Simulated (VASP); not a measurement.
# Ti: molecular dynamics with a thermostat

Ti, P6_3/mmc (no. 194), 8 atoms in the cell. PBE, molecular dynamics; PAW potentials Ti (PBE set).

Ensemble: NVT; Temperature set (K): 600.

## Input

INCAR:
```
SYSTEM = Ti
GGA = PE ; PREC = Normal
ENCUT = 200 ; EDIFF = 1E-5
NELMIN = 4 ; NELM = 60
ALGO = Fast ; LREAL = Auto
LASPH = .True. ; ISMEAR = -1
SIGMA = 0.05 ; ISYM = 0
LWAVE = .False. ; LCHARG = .False.
IBRION = 0 ; NSW = 80
POTIM = 3.0 ; TEBEG = 600
TEEND = 600 ; ISIF = 2
MDALGO = 1 ; ANDERSEN_PROB = 0.05
RANDOM_SEED = 423478 0 0 ; KPAR = 2
```

KPOINTS:
```
k-points
0
Gamma
  2 3 3
```

POSCAR:
```
Ti
1.0
    5.9000000000      0.0000000000      0.0000000000
    0.0000000000      5.1095498824      0.0000000000
    0.0000000000      0.0000000000      4.6800000000
Ti
8
Direct
    0.2500000000      0.1666666666      0.7500000000
    0.7500000000      0.1666666666      0.7500000000
    0.0000000001      0.6666666666      0.7500000000
    0.5000000000      0.6666666666      0.7500000000
    0.0000000000      0.3333333334      0.2500000000
    0.5000000000      0.3333333334      0.2500000000
    0.2500000000      0.8333333333      0.2500000000
    0.7500000000      0.8333333333      0.2500000000
```

Commands:
```
cat potpaw_PBE.64/Ti/POTCAR > POTCAR
mpirun -np 2 vasp_std > vasp.out
```

## Result

- Mean temperature (K): 491
- Rise of the mean potential energy above the start (meV/atom): 56.1
- Electronic steps per ionic step after the first: 5.9

Course of the run:

| Time (fs) | Temperature (K) | Potential energy less the first (meV/atom) |
|---|---|---|
| 3 | 600 | 0.0 |
| 21 | 377 | 24.4 |
| 39 | 169 | 53.8 |
| 57 | 360 | 62.3 |
| 75 | 466 | 54.8 |
| 93 | 483 | 52.6 |
| 111 | 455 | 58.4 |
| 132 | 388 | 75.5 |
| 150 | 499 | 63.6 |
| 168 | 696 | 57.2 |
| 186 | 468 | 75.6 |
| 204 | 491 | 70.2 |
| 222 | 650 | 58.5 |
| 240 | 623 | 55.6 |

REPORT:
```
MDALGO =   1
         ANDERSEN_PROB =  0.05000000
               SCALING =       0
                 CNEXP =     9.000   14.000
           RANDOM_SEED =            423478                0                0

   original number of atomic DOF:         21
   number of independent constraints:      0
   number of active DOF:                  21

========================================
         MD step No.       1
========================================

  Atomic velocities initialized by STEP_tb

  >Energies
                    E_tot             E_pot             E_kin               EPS                ES
   e_b>   -0.61499285E+02   -0.62042277E+02    0.54299158E+00    0.00000000E+00    0.00000000E+00

  >Temperature
               T_sim     T_inst
   tmprt>    600.000    600.106

  >Thermostat, num. of collisions:                0

           RANDOM_SEED =            423478              102                0

[... steps left out ...]

========================================
         MD step No.      80
========================================

  >Energies
                    E_tot             E_pot             E_kin               EPS                ES
   e_b>   -0.61033750E+02   -0.61597642E+02    0.56389197E+00    0.00000000E+00    0.00000000E+00

  >Temperature
               T_sim     T_inst
   tmprt>    600.000    623.205

  >Thermostat, num. of collisions:                0

           RANDOM_SEED =            423478             5000                0
```

OSZICAR:
```
N       E                     dE             d eps       ncg     rms          rms(c)
DAV:   1     0.428386974622E+02    0.42839E+02   -0.56401E+03   420   0.610E+02
DAV:   2    -0.556502190015E+02   -0.98489E+02   -0.94418E+02   420   0.181E+02
DAV:   3    -0.702516268704E+02   -0.14601E+02   -0.13734E+02   654   0.530E+01
DAV:   4    -0.709826142327E+02   -0.73099E+00   -0.69507E+00   632   0.136E+01
DAV:   5    -0.710089455776E+02   -0.26331E-01   -0.26056E-01   651   0.172E+00    0.295E+01
RMM:   6    -0.628925956117E+02    0.81163E+01   -0.15547E+01   420   0.345E+01    0.794E+00
RMM:   7    -0.619482371885E+02    0.94436E+00   -0.85164E+00   420   0.174E+01    0.231E+00
RMM:   8    -0.619939103429E+02   -0.45673E-01   -0.13568E+00   424   0.942E+00    0.139E+00
RMM:   9    -0.620297714710E+02   -0.35861E-01   -0.54612E-01   474   0.316E+00    0.390E-01
RMM:  10    -0.620487745827E+02   -0.19003E-01   -0.17488E-01   526   0.145E+00    0.545E-01
RMM:  11    -0.620415787699E+02    0.71958E-02   -0.30246E-02   431   0.124E+00    0.197E-01
RMM:  12    -0.620413210462E+02    0.25772E-03   -0.15751E-02   445   0.722E-01    0.610E-02
[... left out ...]
     79 T=   619. E= -.61033805E+02 F= -.61593826E+02 E0= -.61540107E+02  EK= 0.56002E+00 SP= 0.00E+00 SK= 0.00E+00
[... last step whole ...]
       N       E                     dE             d eps       ncg     rms          rms(c)
DAV:   1    -0.615975966901E+02   -0.37733E-02   -0.25667E-02   520   0.103E+00    0.708E-02
RMM:   2    -0.615979707875E+02   -0.37410E-03   -0.47543E-03   428   0.507E-01    0.123E-01
RMM:   3    -0.615976432579E+02    0.32753E-03   -0.78086E-04   420   0.249E-01    0.331E-02
RMM:   4    -0.615976402531E+02    0.30048E-05   -0.21710E-04   489   0.651E-02    0.206E-02
RMM:   5    -0.615976423251E+02   -0.20720E-05   -0.90314E-05   415   0.424E-02
     80 T=   623. E= -.61033750E+02 F= -.61597642E+02 E0= -.61542807E+02  EK= 0.56389E+00 SP= 0.00E+00 SK= 0.00E+00
```

Limits: 240 fs of 8 atoms are too short for converged averages; the cell is only 4.7 Å across, so each atom moves in step with near copies of itself.

VASP 6.6.1 took 149 s on 2 cores (AMD EPYC 9R45 (Zen 5)), a shared host.
